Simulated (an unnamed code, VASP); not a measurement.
# Si18N23 (V_N1): VASP beside the unnamed code, part 3 of 3

One calculation is typed for both programs; each brings its own data sets. How far apart do they land? Of the first pair: The structure shown is the end of the unnamed-code relaxation below.

VASP 6.6.1 and the unnamed code.

So far. Step 6 (VASP: single point, PBEsol, pair 2): The run ends at a pressure of -10.72 GPa, with forces up to 0.40 eV/Å.

## Step 8: unnamed code: single point, PBEsol, pair 3

Level of this step: the unnamed code beside VASP: Kohn-Sham DFT, plane waves, PBEsol (unnamed code).

A single point takes one fixed geometry, so differences don't come from the geometry; what else differs is listed under the comparison.

The cell is taken from a series of runs on this material, whose earlier steps may have relaxed, scaled, displaced or heated it; both programs get it as it stands.

File input.yaml:

```yaml
crystal:
  checkpoint: "../qp2_M1.relax.run"
  host: checkpoint
total_charge: 2
basis:
  ecutwfc: 420
  xc_grid: 2
hamiltonian:
  xc: pbesol
  pseudopotentials: { kind: paw, paw: { folder: soft_1 }, xc_functional: pbe }
kpoints:
  mp_grid: { grid: [2, 2, 2], shift: [0.5, 0.5, 0.5] }
magnetization:
  spin_polarized: true
  initial_magnetization: 1
  spin_locking: { lock_magnetization: hard }
scf:
  occupations: { method: fermi_dirac, width: 0.01 }
  max_iter: 100
output:
  forces: true
  eigenvalues: true
  charged_corrections:
    epsilon: [4.29, 4.29, 4.37]
    static_epsilon: [8.29, 8.29, 8.25]
    defect_position: [0.669991, 0.699607, 0.416667]
  eigenstates: { localisation: true }
  populations: true
  efg: {}
checkpoint:
  read: "../qp2_M1.relax.run"
  write: "../qp2_M1.point.run"
  compress: false
  write_wavefunctions: false
  write_every: 100000
```

Started as:

```
$ dft run input.yaml --threads 4 --pin off --max-ram 7536MiB --backend cpu --events-out ev --progress --plain --runs-dir out
```

Numbers of over 12 decimals in the logs are rounded to 6 here.

The log of the run:

```text
[...]
Crystal: 41 atoms, lattice volume = 439.543 Å³
Basis set: ecut = 420 eV, 8663 PW (Γ), exchange–correlation on 108×108×120 points (8 copies of the dense FFT grid, shifted against one another)
Bands: 134, of which v1, the nominal top of the filled ones, is band 93 counted from 1 (92 counted from 0)
Symmetry: 1 space group operations
[...]
k-points: 4 of 8 (time reversal used)
[...]
--- Löwdin populations: 41 sites ---
  site symbol       q [e]    m [muB]
     0     Si      2.6143     0.0029
     1     Si      2.6126    -0.0003
     2     Si      2.6068    -0.0006
     3     Si      2.6211    -0.0004
     4     Si      2.8078     0.2673
     5     Si      2.6129     0.0051
     6      N      5.8486     0.0811
     7      N      5.8799     0.0144
[...]
37      N      5.8582     0.0193
    38      N      5.8769     0.0034
    39      N      5.8777     0.0039
    40      N      5.8752     0.0041
  spilling = 0.013991 (of n_electrons = 185.000000)
```

Run time: 34 s. Hardware: 4 threads of Arm Neoverse V1, shared host; peak memory 1.5 GiB.

## Step 9: VASP: single point, PBEsol, pair 3

The same cell, functional, mesh and smearing now go to VASP, with its own data sets.

File INCAR:

```
SYSTEM = Si18N23
PREC = Accurate
ENCUT = 520
EDIFF = 1E-06
NELM = 200
ISMEAR = -1
SIGMA = 0.01
LREAL = Auto
ALGO = Normal
GGA = PS
NELECT = 185
NBANDS = 128
ISPIN = 2
MAGMOM = 0 0 0 0 0.03 0 0 0 0 0 0.03 0 0 0 0 0 0 0 0.05 0.01 0.01 0 0.02 0 0 0.03 0.05 0 0.01 0 0 0 0.03 0.01 0.01 0 0 0.02 0 0 0
LORBIT = 11
LWAVE = .FALSE.
LCHARG = .FALSE.
ISIF = 2
ISYM = 0
NUPDOWN = 1
LASPH = .TRUE.
GGA_COMPAT = .FALSE.
KPAR = 4
```

File POSCAR:

```
Si18N23
1.0
    7.6244572548      0.0000000000      0.0000000000
   -3.8122286274      6.6029736727      0.0000000000
    0.0000000000      0.0000000000      8.7307673276
Si N
18 23
Direct
    0.2341267055      0.8375938432      0.2486210920
    0.4044429401      0.2372779825      0.0830150977
    0.8246838524      0.5906482193      0.0842733926
    0.1707959928      0.4108875210      0.2461696013
    0.5843938118      0.7647068778      0.2429465015
    0.7655382250      0.1723840330      0.0811386710
    0.2342987205      0.8376229496      0.5848516658
    0.4036996762      0.2376475767      0.4167676871
    0.8923244260      0.5335431435      0.4168002032
    0.1707271763      0.4107067049      0.5872511950
    0.5847416798      0.7646023577      0.5903076095
    0.7468480257      0.1539010220      0.4167857519
    0.2291448571      0.8292667539      0.9166416391
    0.4044361585      0.2372626353      0.7505035229
    0.8247440217      0.5905506295      0.7491468698
    0.1722884615      0.4099647087      0.9166500593
    0.5899395832      0.7646623681      0.9165624705
    0.7654273252      0.1722993853      0.7522380517
    0.3298386094      0.6708021360      0.2503969981
    0.6637477606      0.3305346371      0.0870881920
    0.9716202603      0.6700778265      0.2512507150
    0.2974166559      0.9758802837      0.0827616541
    0.6660016046      0.6937104420      0.0841573843
    0.3280602830      0.3081992269      0.2524363358
    0.0268446456      0.3329075957      0.0828822605
    0.7034927651      0.0235540985      0.2495554879
    0.3301163725      0.6706978206      0.5832452824
    0.6610301568      0.3245998024      0.4168323973
    0.9719539995      0.6700699135      0.5823009219
    0.3034861743      0.9772076327      0.4167462436
    0.3278770076      0.3079387277      0.5810379261
    0.0149108935      0.3601727712      0.4167184410
    0.7036106209      0.0235618503      0.5838637006
    0.3314696783      0.6703455648      0.9164408363
    0.6637403120      0.3305542510      0.7464856171
    0.9666990187      0.6687084874      0.9167323790
    0.2977419029      0.9759547366      0.7507088015
    0.6655542455      0.6929857511      0.7490943170
    0.3306474440      0.3072399217      0.9167051249
    0.0267589540      0.3327547254      0.7504960042
    0.6991057052      0.0264220321      0.9166741318
```

File KPOINTS:

```
Points of the shifted mesh
8
Reciprocal
 0.2500000000  0.2500000000  0.2500000000 1
 0.2500000000  0.2500000000  0.7500000000 1
 0.2500000000  0.7500000000  0.2500000000 1
 0.2500000000  0.7500000000  0.7500000000 1
 0.7500000000  0.2500000000  0.2500000000 1
 0.7500000000  0.2500000000  0.7500000000 1
 0.7500000000  0.7500000000  0.2500000000 1
 0.7500000000  0.7500000000  0.7500000000 1
```

Potentials, in the order of the species: Si and N (PBE family, release 64).

Started as:

```
$ mpirun -np 8 vasp_std
```

The log of the run:

```text
[banner, memory and clock lines left out]
running    8 mpi-ranks, on    1 nodes
[...]
[... a notice as in an earlier step ...]

 [... a notice as in an earlier step ...]

 LDA part: xc-table for (Slater+PW92), standard interpolation
 POSCAR, INCAR and KPOINTS ok, starting setup
[...]
entering main loop
       N       E                     dE             d eps       ncg     rms          rms(c)
DAV:   1     0.818981293135E+03    0.81898E+03   -0.90304E+04  4128   0.133E+03
DAV:   2    -0.326329623342E+03   -0.11453E+04   -0.10990E+04  5096   0.285E+02
DAV:   3    -0.405153503717E+03   -0.78824E+02   -0.78225E+02  5008   0.769E+01
DAV:   4    -0.406720535869E+03   -0.15670E+01   -0.15607E+01  5224   0.113E+01
DAV:   5    -0.406759384132E+03   -0.38848E-01   -0.38791E-01  5072   0.173E+00BRMIX: very serious problems
 the old and the new charge density differ
 old charge density:   187.00000 new  185.00000
BRMIX: very serious problems
 the old and the new charge density differ
 old charge density:   187.00000 new  185.00000
BRMIX: very serious problems
 the old and the new charge density differ
 old charge density:   187.00000 new  185.00000
BRMIX: very serious problems
 the old and the new charge density differ
 old charge density:   187.00000 new  185.00000
    0.490E+01
DAV:   6    -0.362991128899E+03    0.43768E+02   -0.15678E+02  4808   0.296E+01    0.226E+01
DAV:   7    -0.362350484579E+03    0.64064E+00   -0.88916E+00  5088   0.738E+00    0.105E+01
DAV:   8    -0.362048827289E+03    0.30166E+00   -0.72477E-01  4960   0.249E+00    0.411E+00
DAV:   9    -0.362000394746E+03    0.48433E-01   -0.10490E-01  5072   0.102E+00    0.146E+00
[...]
DAV:  16    -0.362005793521E+03   -0.12783E-04   -0.91975E-06  5016   0.862E-03    0.422E-03
DAV:  17    -0.362005797134E+03   -0.36130E-05   -0.36615E-06  4200   0.492E-03    0.276E-03
DAV:  18    -0.362005798028E+03   -0.89434E-06   -0.71023E-07  3680   0.242E-03
   1 F= -.36200580E+03 E0= -.36200580E+03  d E =-.616029E-12  mag=     1.0000
```

From OUTCAR (step 9):

```text
  Total      -24.6179853    -11.7400733    -20.6052119      2.3460013     -0.0416141      0.0146593
  in kB      -89.7350640    -42.7937629    -75.1080961      8.5514138     -0.1516877      0.0534348
  external PRESSURE =     -69.2123077 kB  Pullay stress =       0.0000000 kB

 POSITION                                       TOTAL-FORCE (eV/Angst)
 -----------------------------------------------------------------------------------
     -1.40801      5.53061      2.17065        -0.160066     -0.136550      0.006700
      2.17910      1.56674      0.72479        -0.049344      0.057066     -0.023198
      4.03608      3.90003      0.73577         0.018459      0.033659      0.004623
     -0.26417      2.71308      2.14925        -0.022817     -0.015176     -0.003203
      1.54045      5.04934      2.12111         0.034082     -0.052165     -0.059020
      5.17965      1.13825      0.70840         0.144904      0.099797      0.015915
     -1.40681      5.53080      5.10620        -0.121270     -0.147416     -0.007479
      2.17202      1.56918      3.63870        -0.012345      0.054925     -0.005497
      4.76950      3.52297      3.63899         0.073331      0.005141     -0.015443
     -0.26401      2.71189      5.12715        -0.014492      0.010144      0.005611
      1.54350      5.04865      5.15384        -0.004517     -0.048677      0.043886
      5.10760      1.01620      3.63886         0.151813      0.184587     -0.024551
     -1.41425      5.47563      8.00298        -0.143775     -0.113278      0.020423
      2.17911      1.56664      6.55247        -0.042462      0.067136      0.009491
[...]
-----------------------------------------------------------------------------------
    total drift:                               -0.000679      0.000038     -0.010780

  FREE ENERGIE OF THE ION-ELECTRON SYSTEM (eV)
  ---------------------------------------------------
  free  energy   TOTEN  =      -362.0057980279 eV

  energy  without entropy=     -362.0057980279  energy(sigma->0) =     -362.00579803

 magnetization (x)
# of ion       s       p       d       tot
------------------------------------------
    1        0.000   0.001   0.000   0.001
    2       -0.000  -0.000   0.000  -0.000
    3        0.000   0.000   0.000   0.000
    4       -0.000  -0.000   0.000  -0.001
    5        0.020   0.063   0.000   0.083
    6        0.001   0.002   0.000   0.004
    7        0.000   0.001   0.000   0.001
    8        0.000   0.000   0.000   0.001
    9        0.000  -0.000   0.000  -0.000
   10       -0.000  -0.000   0.000  -0.001
   11        0.020   0.063   0.000   0.083
   12        0.000   0.002   0.000   0.002
   13       -0.000  -0.000   0.000  -0.000
[...]
--------------------------------------------------
tot          0.064   0.415   0.000   0.478

[... 1 part as in an earlier step ...]

[... 1 further part left out ...]
```

The run ends at a pressure of -6.92 GPa, with forces up to 0.24 eV/Å.

## Step 10: Comparison

Compared:

| quantity | unnamed code | VASP | difference |
| --- | --- | --- | --- |
| total moment, fixed by the input (μB) | 1.00 | 1.00 | 0.00 |
| moment on Si5 (μB) | 0.03 | 0.08 | -0.05 |
| moment on Si11 (μB) | 0.03 | 0.08 | -0.05 |
| moment on N27 (μB) | 0.05 | 0.06 | 0.00 |
| moment on N19 (μB) | 0.05 | 0.06 | 0.00 |

Forces on 10 of the 41 atoms, those with the largest forces and the largest differences (eV/Å; atoms numbered as in POSCAR):

| atom | unnamed code x, y, z | VASP x, y, z |
| --- | --- | --- |
| Si1 | -0.164, -0.132, 0.005 | -0.160, -0.137, 0.007 |
| Si6 | 0.139, 0.110, 0.007 | 0.145, 0.100, 0.016 |
| Si7 | -0.126, -0.143, -0.003 | -0.121, -0.147, -0.007 |
| Si11 | -0.019, -0.049, 0.066 | -0.005, -0.049, 0.044 |
| Si12 | 0.142, 0.184, -0.025 | 0.152, 0.185, -0.025 |
| Si13 | -0.142, -0.118, 0.020 | -0.144, -0.113, 0.020 |
| Si18 | 0.141, 0.123, -0.001 | 0.147, 0.114, -0.009 |
| N27 | 0.000, 0.002, -0.011 | -0.025, -0.003, -0.016 |
| N28 | -0.025, -0.006, 0.000 | -0.060, -0.007, 0.000 |
| N32 | -0.230, -0.072, -0.002 | -0.220, -0.074, -0.002 |

The forces differ by 8.2 meV/Å r.m.s., which is 13.0 % of the r.m.s. force of 0.063 eV/Å (both taken over all components). The cell carries a charge of +2 e against a uniform background, so its pressure also hangs on how the neutralising background is counted, and in a defect's cell a gap may be the spacing between its levels.

## Step 11: Summary of results

```json
{
 "difference in moment on Si11 (single point, PBEsol, pair 1)": "-0.051 μB",
 "r.m.s. force difference (single point, PBEsol, pair 1)": "7.5 meV/Å",
 "r.m.s. force difference (single point, PBEsol, pair 2)": "7.5 meV/Å",
 "r.m.s. force difference (single point, PBEsol, pair 3)": "8.2 meV/Å"
}
```

In words: The r.m.s. force difference is 8.2 meV/Å (single point, PBEsol, pair 3), within the 12 meV/Å picked in this series as the mark of a large difference. 8 further pairs of this series are not shown here. Such differences can come from data sets, numerical settings and the points named under the comparisons, not from the functional's error against experiment.

[Lines on the potential files, build, host, timing and source positions are cut from VASP's logs without a mark.]

[Logs are printed without paths, hosts, clocks, repeated set-up lines and the standing remarks that a program may print on its own settings, such as how far it seeks lower states.]

[Hosts, paths, dates, database ids (printed as entryN), source tags and the programs' standing remarks are cut or masked in the printed files.]

[VASP runs that did not converge can be left out without a line of their own.]
